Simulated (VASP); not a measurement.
# HCl: band edges, masses and strain, part 8 of 10

Aim: the gap of HCl, the masses at its band edges and their response to strain. The start is a computed cell from the Materials Project.

VASP 6.6.1, plane waves and PAW; the level of theory is named at each step.

So far. Step 16 (Bands of the strained cell, strain along x 0.5 %): On this path the gap is direct, 5.10 eV, with the valence top at Γ and the conduction bottom at Γ.

## Step 18: Bands of the strained cell

Level of this step: PBEsol; plane waves and PAW (H, Cl) (VASP).

INCAR reads:

```
SYSTEM = HCl
PREC = Accurate
ENCUT = 400
EDIFF = 1E-06
NELM = 100
ISMEAR = 0
SIGMA = 0.02
LREAL = .FALSE.
ALGO = Normal
GGA = PS
NBANDS = 16
LORBIT = 11
LWAVE = .FALSE.
LCHARG = .FALSE.
KPAR = 4
ISIF = 2
```

POSCAR reads:

```
HCl
1.0
   -2.1253690000      2.8598100950      2.1719040000
    2.1253690000     -2.8598100950      2.1719040000
    2.1253690000      2.8598100950     -2.1719040000
H Cl
1 1
Direct
    0.6854374480      0.6854374480      0.0000000000
    0.9825625520      0.9825625520      0.0000000000
```

KPOINTS reads:

```
Automatic mesh
0
Gamma
10 10 10
0 0 0
```

KPOINTS_OPT reads:

```
Line mode
16
Line-mode
Reciprocal
  0.00000000   0.00000000   0.00000000 GAMMA
  0.38808112  -0.38808112  -0.38808112 X

  0.38808112  -0.38808112  -0.38808112 X
  0.28227501  -0.49388723  -0.28227501 L

  0.28227501  -0.49388723  -0.28227501 L
  0.00000000  -0.50000000   0.00000000 T

  0.00000000  -0.50000000   0.00000000 T
 -0.25000000  -0.25000000  -0.25000000 W

 -0.25000000  -0.25000000  -0.25000000 W
  0.00000000   0.00000000  -0.50000000 R

  0.00000000   0.00000000  -0.50000000 R
 -0.38808112   0.38808112  -0.61191888 X1

 -0.38808112   0.38808112  -0.61191888 X1
 -0.50000000   0.50000000  -0.50000000 Z

 -0.50000000   0.50000000  -0.50000000 Z
  0.00000000   0.00000000   0.00000000 GAMMA

  0.00000000   0.00000000   0.00000000 GAMMA
 -0.39419389  -0.39419389   0.39419389 Y

 -0.39419389  -0.39419389   0.39419389 Y
 -0.50000000   0.00000000   0.00000000 S

 -0.50000000   0.00000000   0.00000000 S
 -0.25000000  -0.25000000  -0.25000000 W

 -0.28227501  -0.50611277   0.28227501 L1
 -0.39419389  -0.39419389   0.39419389 Y

 -0.60580611   0.39419389  -0.39419389 Y1
 -0.50000000   0.50000000  -0.50000000 Z
```

PAW data sets: H and Cl (PBE family, release 64).

On the command line:

```bash
> mpirun -np 4 vasp_std
```

The log of the run:

```text
[... set-up lines as in an earlier step ...]
 entering main loop
       N       E                     dE             d eps       ncg     rms          rms(c)
DAV:   1     0.210059664727E+02    0.21006E+02   -0.25314E+03  5472   0.308E+02
DAV:   2    -0.497278582008E+01   -0.25979E+02   -0.24720E+02  7496   0.769E+01
DAV:   3    -0.632057103222E+01   -0.13478E+01   -0.13459E+01  6656   0.165E+01
DAV:   4    -0.632675044663E+01   -0.61794E-02   -0.61792E-02  7296   0.137E+00
[...]
DAV:  10    -0.616135967586E+01   -0.13100E-03   -0.14936E-04  6560   0.475E-02    0.122E-02
DAV:  11    -0.616137434093E+01   -0.14665E-04   -0.14082E-05  7608   0.173E-02    0.203E-02
DAV:  12    -0.616137485174E+01   -0.51082E-06   -0.29674E-07  6456   0.270E-03
   1 F= -.61613749E+01 E0= -.61613749E+01  d E =-.190207E-20
 Start KPOINTS_OPT (optional k-point list driver)
k-point batch [1-171\208]
       N       E                     dE             ncg
DAV:   1    -0.720746669069E+04   -0.42597E+05     5472
DAV:   2    -0.114078972597E+05   -0.42004E+04     7464
DAV:   3    -0.116229771650E+05   -0.21508E+03     6832
DAV:   4    -0.116239100784E+05   -0.93291E+00     7240
DAV:   5    -0.116239177867E+05   -0.77084E-02     6960
DAV:   6    -0.116239178856E+05   -0.98865E-04     7232
DAV:   7    -0.116239178870E+05   -0.14330E-05     5880
DAV:   8    -0.116239178871E+05   -0.12133E-06     5600
k-point batch [172-208\208]
       N       E                     dE             ncg
DAV:   1     0.270365485408E+05   -0.11149E+05     1184
DAV:   2     0.261990533419E+05   -0.83750E+03     1656
DAV:   3     0.261589012869E+05   -0.40152E+02     1424
DAV:   4     0.261587402038E+05   -0.16108E+00     1592
DAV:   5     0.261587389799E+05   -0.12240E-02     1440
DAV:   6     0.261587389655E+05   -0.14367E-04     1648
DAV:   7     0.261587389653E+05   -0.18718E-06     1216
```

It took 34 s on 4 MPI ranks of AMD EPYC 7R43, shared host; peak memory 0.88 GiB.

OUTCAR, selected parts (step 18):

```text
  Total       -0.0861529     -0.1758339      0.0055073      0.0000000      0.0000000      0.0000000
  in kB       -2.6140160     -5.3350803      0.1671000      0.0000000      0.0000000      0.0000000
  external PRESSURE =      -2.5939988 kB  Pullay stress =       0.0000000 kB

 POSITION                                       TOTAL-FORCE (eV/Angst)
 -----------------------------------------------------------------------------------
      0.00000      0.00000      2.97741         0.000000     -0.000000     -0.000861
      0.00000      0.00000      4.26806        -0.000000      0.000000      0.000861
 -----------------------------------------------------------------------------------
    total drift:                               -0.000003     -0.000003      0.000555

  FREE ENERGIE OF THE ION-ELECTRON SYSTEM (eV)
  ---------------------------------------------------
  free  energy   TOTEN  =        -6.1613748517 eV

  energy  without entropy=       -6.1613748517  energy(sigma->0) =       -6.16137485

[... 2 parts as in an earlier step ...]

[... 1 further part left out ...]
[key lines of the parts left out:]
E-fermi :  -3.7189
```

Electronic bands along the path, in eV, zero at the valence-band top; v1 is the highest filled band, c1 the lowest empty one:

| point | v3 | v2 | v1 | c1 | c2 | c3 | c4 |
| --- | --- | --- | --- | --- | --- | --- | --- |
| Γ | -3.72 | -0.01 | 0.00 | 5.08 | 8.79 | 11.84 | 12.74 |
| 0.53 of the way | -3.78 | -0.67 | -0.32 | 5.91 | 9.24 | 11.12 | 12.32 |
| X | -3.94 | -0.85 | -0.59 | 5.71 | 9.75 | 11.51 | 13.21 |
| 0.53 of the way | -4.00 | -0.82 | -0.57 | 5.96 | 9.77 | 11.32 | 12.49 |
| L | -4.14 | -0.75 | -0.52 | 6.54 | 9.79 | 10.95 | 11.78 |
| 0.53 of the way | -4.31 | -0.59 | -0.48 | 8.05 | 8.87 | 10.03 | 11.94 |
| T | -4.38 | -0.61 | -0.37 | 8.34 | 9.04 | 9.70 | 11.48 |
| 0.47 of the way | -4.37 | -0.63 | -0.40 | 8.69 | 8.98 | 9.95 | 11.27 |
| W | -4.36 | -0.65 | -0.43 | 8.94 | 9.27 | 10.39 | 10.83 |
| 0.47 of the way | -4.13 | -0.91 | -0.21 | 7.15 | 9.74 | 10.76 | 10.95 |
| R | -3.82 | -1.08 | -0.09 | 5.82 | 10.48 | 10.65 | 11.45 |
| 0.47 of the way | -3.86 | -0.98 | -0.33 | 5.86 | 10.10 | 10.84 | 11.96 |
| X1 | -3.94 | -0.85 | -0.59 | 5.71 | 9.75 | 11.51 | 13.21 |
| 0.53 of the way | -3.97 | -0.95 | -0.45 | 5.59 | 9.45 | 11.80 | 14.00 |
| Z | -3.98 | -0.97 | -0.40 | 5.55 | 9.32 | 11.90 | 14.57 |
| 0.53 of the way | -3.84 | -0.54 | -0.19 | 5.71 | 8.83 | 12.43 | 12.54 |
| Γ | -3.72 | -0.01 | 0.00 | 5.08 | 8.79 | 11.84 | 12.74 |
| 0.47 of the way | -4.28 | -0.26 | -0.08 | 7.23 | 9.38 | 10.65 | 12.11 |
| Y | -4.18 | -0.86 | -0.34 | 6.38 | 9.62 | 11.35 | 12.55 |
| 0.47 of the way | -4.35 | -0.63 | -0.23 | 7.60 | 9.37 | 10.88 | 11.89 |
| S | -4.44 | -0.43 | -0.15 | 8.44 | 8.84 | 10.58 | 11.52 |
| 0.47 of the way | -4.40 | -0.43 | -0.38 | 8.86 | 9.16 | 9.96 | 11.15 |
| W | -4.36 | -0.65 | -0.43 | 8.94 | 9.27 | 10.39 | 10.83 |
| jump to L1 | -4.14 | -0.75 | -0.52 | 6.54 | 9.79 | 10.95 | 11.78 |
| 0.53 of the way | -4.17 | -0.83 | -0.39 | 6.42 | 9.73 | 11.25 | 12.06 |
| Y | -4.18 | -0.86 | -0.34 | 6.38 | 9.62 | 11.35 | 12.55 |

Of the projections kept (H, Cl), the largest for each band there; the rest of the weight can lie on other orbitals:

| point | v3 | v2 | v1 | c1 | c2 | c3 | c4 |
| --- | --- | --- | --- | --- | --- | --- | --- |
| Γ | Cl 0.74 | Cl 0.99 | Cl 0.99 | Cl 0.72 | H 0.62 | H 0.94 | - |
| X | Cl 0.74 | Cl 0.99 | Cl 0.99 | Cl 0.51 | Cl 0.96 | Cl 0.99 | Cl 0.64 |
| L | Cl 0.73 | Cl 0.99 | Cl 0.99 | Cl 0.55 | Cl 0.87 | Cl 0.94 | Cl 0.73 |
| T | Cl 0.73 | Cl 0.99 | Cl 0.99 | Cl 0.58 | Cl 0.63 | H 0.92 | Cl 0.58 |
| W | Cl 0.73 | Cl 0.99 | Cl 0.99 | Cl 0.66 | Cl 0.84 | Cl 0.88 | H 0.91 |
| R | Cl 0.74 | Cl 0.99 | Cl 0.99 | Cl 0.56 | Cl 0.99 | H 0.62 | H 0.84 |

The electronic bands as a text plot (rows in eV, shown from -4.4 to 11.1 only; labels by their first letter):

```
   10.8 |    ++   ++    ++++++++++            +++++ +++++  ++
   10.1 |      +    +  ++++ ++ +++               ++      +++++
    9.5 |   +++ ++++ ++  +++      ++++++      +++  +++    +++ +++
    8.8 |+++        +++++++             ++++++        +++++++
    8.2 |           +++                         ++    +++
    7.5 |          +       +                   +  +  +
    6.9 |                   +                       +
    6.2 |    ++  ++          +                +    +         +++
    5.6 | +++  ++             +++++++++++++  +                  +
    4.9 |+                                 ++
    4.3 |
    3.6 |
    3.0 |
    2.4 |
    1.7 |
    1.1 |
    0.4 |
   -0.2 |*****    * ************** ******************************
   -0.9 |   *****************************        *****     ******
   -1.5 |
   -2.2 |
   -2.8 |
   -3.5 |****                             ***
   -4.1 |    *****************************   ********************
         Γ      X L   T  W    R   X  Z      Γ      Y    S  W|LY|Z
```

The path shows a direct gap of 5.08 eV (valence top at Γ, conduction bottom at Γ).

## Step 19: Strained cell, atoms relaxed

Edit INCAR of step 18 so:

```diff
@@ -10,3 +10,3 @@
 GGA = PS
-NBANDS = 16
+NBANDS = 10
 LORBIT = 11
@@ -15,2 +15,5 @@
 KPAR = 4
+IBRION = 2
+NSW = 30
 ISIF = 2
+EDIFFG = -0.003
```

POSCAR reads:

```
HCl
1.0
   -2.1253690000      2.8885519050      2.1719040000
    2.1253690000     -2.8885519050      2.1719040000
    2.1253690000      2.8885519050     -2.1719040000
H Cl
1 1
Direct
    0.6854374480      0.6854374480      0.0000000000
    0.9825625520      0.9825625520      0.0000000000
```

KPOINTS is that of step 18.

On the command line:

```bash
> mpirun -np 4 vasp_std
```

The log of the run:

```text
[... set-up lines as in an earlier step ...]
 entering main loop
       N       E                     dE             d eps       ncg     rms          rms(c)
DAV:   1     0.240281947632E+02    0.24028E+02   -0.26358E+03  3428   0.487E+02
DAV:   2    -0.459492043335E+01   -0.28623E+02   -0.27641E+02  4346   0.102E+02
DAV:   3    -0.631480947347E+01   -0.17199E+01   -0.17182E+01  4124   0.263E+01
DAV:   4    -0.632645760171E+01   -0.11648E-01   -0.11646E-01  4350   0.255E+00
[...]
DAV:  11    -0.616020784190E+01   -0.10229E-04   -0.89718E-06  4436   0.186E-02    0.265E-02
DAV:  12    -0.616021076747E+01   -0.29256E-05   -0.23739E-06  3812   0.101E-02    0.463E-03
DAV:  13    -0.616021110746E+01   -0.33998E-06   -0.55770E-07  3974   0.430E-03
   1 F= -.61602111E+01 E0= -.61602111E+01  d E =-.616021E+01
[...]
reached required accuracy - stopping structural energy minimisation
```

It took 13 s on 4 MPI ranks; peak memory 0.63 GiB.

Parts of OUTCAR (step 19):

```text
  Total       -0.0901560     -0.1818764     -0.0062143      0.0000000      0.0000000      0.0000000
  in kB       -2.7082594     -5.4635106     -0.1866762      0.0000000      0.0000000      0.0000000
  external PRESSURE =      -2.7861487 kB  Pullay stress =       0.0000000 kB

 POSITION                                       TOTAL-FORCE (eV/Angst)
 -----------------------------------------------------------------------------------
      0.00000      0.00000      2.97741         0.000000     -0.000000      0.000789
      0.00000      0.00000      4.26806        -0.000000      0.000000     -0.000789
 -----------------------------------------------------------------------------------
    total drift:                               -0.000002     -0.000002     -0.000010

  FREE ENERGIE OF THE ION-ELECTRON SYSTEM (eV)
  ---------------------------------------------------
  free  energy   TOTEN  =        -6.1602111075 eV

  energy  without entropy=       -6.1602111075  energy(sigma->0) =       -6.16021111

[... 2 parts as in an earlier step ...]

[... 2 further parts left out ...]
[key lines of the parts left out:]
E-fermi :  -3.7413
```

## Step 20: Bands of the strained cell

Edit INCAR of step 19 so:

```diff
@@ -10,3 +10,3 @@
 GGA = PS
-NBANDS = 10
+NBANDS = 16
 LORBIT = 11
@@ -15,5 +15,2 @@
 KPAR = 4
-IBRION = 2
-NSW = 30
 ISIF = 2
-EDIFFG = -0.003
```

POSCAR is that of step 19.

KPOINTS is that of step 19.

KPOINTS_OPT reads:

```
Line mode
16
Line-mode
Reciprocal
  0.00000000   0.00000000   0.00000000 GAMMA
  0.38534691  -0.38534691  -0.38534691 X

  0.38534691  -0.38534691  -0.38534691 X
  0.27668555  -0.49400827  -0.27668555 L

  0.27668555  -0.49400827  -0.27668555 L
  0.00000000  -0.50000000   0.00000000 T

  0.00000000  -0.50000000   0.00000000 T
 -0.25000000  -0.25000000  -0.25000000 W

 -0.25000000  -0.25000000  -0.25000000 W
  0.00000000   0.00000000  -0.50000000 R

  0.00000000   0.00000000  -0.50000000 R
 -0.38534691   0.38534691  -0.61465309 X1

 -0.38534691   0.38534691  -0.61465309 X1
 -0.50000000   0.50000000  -0.50000000 Z

 -0.50000000   0.50000000  -0.50000000 Z
  0.00000000   0.00000000   0.00000000 GAMMA

  0.00000000   0.00000000   0.00000000 GAMMA
 -0.39133864  -0.39133864   0.39133864 Y

 -0.39133864  -0.39133864   0.39133864 Y
 -0.50000000   0.00000000   0.00000000 S

 -0.50000000   0.00000000   0.00000000 S
 -0.25000000  -0.25000000  -0.25000000 W

 -0.27668555  -0.50599173   0.27668555 L1
 -0.39133864  -0.39133864   0.39133864 Y

 -0.60866136   0.39133864  -0.39133864 Y1
 -0.50000000   0.50000000  -0.50000000 Z
```

On the command line:

```bash
> mpirun -np 4 vasp_std
```

The log of the run:

```text
[... set-up lines as in an earlier step ...]
 entering main loop
       N       E                     dE             d eps       ncg     rms          rms(c)
DAV:   1     0.208088914915E+02    0.20809E+02   -0.25172E+03  5480   0.308E+02
DAV:   2    -0.505096700602E+01   -0.25860E+02   -0.24745E+02  7560   0.774E+01
DAV:   3    -0.632071543139E+01   -0.12697E+01   -0.12680E+01  6680   0.161E+01
DAV:   4    -0.632651564373E+01   -0.58002E-02   -0.58001E-02  7320   0.135E+00
[...]
DAV:  10    -0.616019489776E+01   -0.13871E-03   -0.15714E-04  6528   0.488E-02    0.117E-02
DAV:  11    -0.616020821916E+01   -0.13321E-04   -0.13046E-05  7656   0.167E-02    0.197E-02
DAV:  12    -0.616020886346E+01   -0.64430E-06   -0.33130E-07  6472   0.285E-03
   1 F= -.61602089E+01 E0= -.61602089E+01  d E =-.226016E-18
 Start KPOINTS_OPT (optional k-point list driver)
k-point batch [1-171\208]
       N       E                     dE             ncg
DAV:   1    -0.723369191565E+04   -0.42832E+05     5480
DAV:   2    -0.114607299528E+05   -0.42270E+04     7560
DAV:   3    -0.116725193314E+05   -0.21179E+03     6912
DAV:   4    -0.116734570802E+05   -0.93775E+00     7104
DAV:   5    -0.116734648314E+05   -0.77513E-02     7008
DAV:   6    -0.116734649319E+05   -0.10045E-03     7128
DAV:   7    -0.116734649334E+05   -0.14780E-05     6000
DAV:   8    -0.116734649335E+05   -0.11731E-06     5456
k-point batch [172-208\208]
       N       E                     dE             ncg
DAV:   1     0.264106245325E+05   -0.10890E+05     1184
DAV:   2     0.255627661589E+05   -0.84786E+03     1664
DAV:   3     0.255217846837E+05   -0.40981E+02     1464
DAV:   4     0.255216195381E+05   -0.16515E+00     1536
DAV:   5     0.255216182313E+05   -0.13068E-02     1536
DAV:   6     0.255216182151E+05   -0.16178E-04     1544
DAV:   7     0.255216182149E+05   -0.22171E-06     1232
```

It took 31 s on 4 MPI ranks; peak memory 0.91 GiB.

Parts of OUTCAR (step 20):

```text
  Total       -0.0850443     -0.1762658     -0.0007330      0.0000000      0.0000000      0.0000000
  in kB       -2.5547052     -5.2949702     -0.0220203      0.0000000      0.0000000      0.0000000
  external PRESSURE =      -2.6238986 kB  Pullay stress =       0.0000000 kB

 POSITION                                       TOTAL-FORCE (eV/Angst)
 -----------------------------------------------------------------------------------
      0.00000      0.00000      2.97741         0.000000     -0.000000      0.001148
      0.00000      0.00000      4.26806        -0.000000      0.000000     -0.001148
 -----------------------------------------------------------------------------------
    total drift:                               -0.000003     -0.000003      0.000552

  FREE ENERGIE OF THE ION-ELECTRON SYSTEM (eV)
  ---------------------------------------------------
  free  energy   TOTEN  =        -6.1602088635 eV

  energy  without entropy=       -6.1602088635  energy(sigma->0) =       -6.16020886

[... 2 parts as in an earlier step ...]

[... 1 further part left out ...]
[key lines of the parts left out:]
E-fermi :  -3.7728
```

The run ends at a pressure of -0.26 GPa, with forces up to 0.0011 eV/Å.

## Step 21: Strained cell, atoms relaxed

Edit INCAR of step 20 so:

```diff
@@ -10,3 +10,3 @@
 GGA = PS
-NBANDS = 16
+NBANDS = 10
 LORBIT = 11
@@ -15,2 +15,5 @@
 KPAR = 4
+IBRION = 2
+NSW = 30
 ISIF = 2
+EDIFFG = -0.003
```

POSCAR reads:

```
HCl
1.0
   -2.1253690000      2.8741810000      2.1610444800
    2.1253690000     -2.8741810000      2.1610444800
    2.1253690000      2.8741810000     -2.1610444800
H Cl
1 1
Direct
    0.6854374480      0.6854374480      0.0000000000
    0.9825625520      0.9825625520      0.0000000000
```

KPOINTS is that of step 20.

On the command line:

```bash
> mpirun -np 4 vasp_std
```

The log of the run:

```text
[... set-up lines as in an earlier step ...]
 entering main loop
       N       E                     dE             d eps       ncg     rms          rms(c)
DAV:   1     0.244946102551E+02    0.24495E+02   -0.26901E+03  3428   0.489E+02
DAV:   2    -0.453471505298E+01   -0.29029E+02   -0.27998E+02  4318   0.102E+02
DAV:   3    -0.631550988124E+01   -0.17808E+01   -0.17786E+01  4130   0.265E+01
DAV:   4    -0.632797640348E+01   -0.12467E-01   -0.12465E-01  4332   0.262E+00
[...]
DAV:  11    -0.615982206102E+01   -0.10669E-04   -0.94266E-06  4388   0.190E-02    0.267E-02
DAV:  12    -0.615982499680E+01   -0.29358E-05   -0.23647E-06  3806   0.101E-02    0.453E-03
DAV:  13    -0.615982534208E+01   -0.34529E-06   -0.56426E-07  3962   0.433E-03
   1 F= -.61598253E+01 E0= -.61598253E+01  d E =-.615983E+01
[...]
N       E                     dE             d eps       ncg     rms          rms(c)
DAV:   1    -0.615794716081E+01    0.18778E-02   -0.23130E-01  3420   0.282E+00    0.454E-01
DAV:   2    -0.615844648907E+01   -0.49933E-03   -0.83227E-03  3584   0.738E-01    0.102E-01
DAV:   3    -0.615834627804E+01    0.10021E-03   -0.27745E-04  4146   0.115E-01    0.576E-02
DAV:   4    -0.615833293465E+01    0.13343E-04   -0.10448E-04  3808   0.666E-02    0.212E-02
DAV:   5    -0.615833234554E+01    0.58911E-06   -0.15401E-05  3782   0.245E-02    0.200E-02
DAV:   6    -0.615833217926E+01    0.16628E-06   -0.94432E-07  2200   0.770E-03
   2 F= -.61583322E+01 E0= -.61583322E+01  d E =0.149316E-02
 trial-energy change:    0.001493  1 .order    0.001403   -0.003593    0.006400
 step:   0.3474(harm=  0.3596)  dis= 0.00323  next Energy=    -6.160446 (dE=-0.620E-03)
[...]
N       E                     dE             d eps       ncg     rms          rms(c)
DAV:   1    -0.616027000071E+01   -0.19377E-02   -0.98258E-02  3422   0.183E+00    0.306E-01
DAV:   2    -0.616049195185E+01   -0.22195E-03   -0.36167E-03  3584   0.486E-01    0.659E-02
DAV:   3    -0.616044943627E+01    0.42516E-04   -0.11667E-04  4158   0.749E-02    0.371E-02
DAV:   4    -0.616044511908E+01    0.43172E-05   -0.46234E-05  3784   0.443E-02    0.131E-02
DAV:   5    -0.616044534508E+01   -0.22600E-06   -0.69464E-06  3748   0.165E-02
   3 F= -.61604453E+01 E0= -.61604453E+01  d E =-.620003E-03
[...]
reached required accuracy - stopping structural energy minimisation
```

The job ended after 23 s (4 MPI ranks; peak memory 0.62 GiB).

OUTCAR, selected parts (step 21):

```text
  Total       -0.0890217     -0.1789444     -0.0002391      0.0000000      0.0000000      0.0000000
  in kB       -2.7010610     -5.4294603     -0.0072558      0.0000000      0.0000000      0.0000000
  external PRESSURE =      -2.7125924 kB  Pullay stress =       0.0000000 kB

 POSITION                                       TOTAL-FORCE (eV/Angst)
 -----------------------------------------------------------------------------------
      0.00000      0.00000      2.95929         0.000000     -0.000000     -0.000509
      0.00000      0.00000      4.24996        -0.000000      0.000000      0.000509
 -----------------------------------------------------------------------------------
    total drift:                               -0.000003     -0.000003      0.000554

  FREE ENERGIE OF THE ION-ELECTRON SYSTEM (eV)
  ---------------------------------------------------
  free  energy   TOTEN  =        -6.1604453451 eV

  energy  without entropy=       -6.1604453451  energy(sigma->0) =       -6.16044535

[... 2 parts as in an earlier step ...]

[... 2 further parts left out ...]
[key lines of the parts left out:]
E-fermi :  -3.6921
```

The relaxation ends 0.3 meV an atom lower, with a largest force of 5.1e-4 eV/Å.

(Part 8 of 10 ends here.)

[Lines on the potential files, build, host, timing and source positions are cut from VASP's logs without a mark.]

[Logs are printed without paths, hosts, clocks, repeated set-up lines and the standing remarks that a program may print on its own settings, such as how far it seeks lower states.]

[Hosts, paths, dates, database ids (printed as entryN), source tags and the programs' standing remarks are cut or masked in the printed files.]

[In band tables of VASP the shares of atoms and orbitals are scaled to a sum of 1 inside the atoms' spheres.]
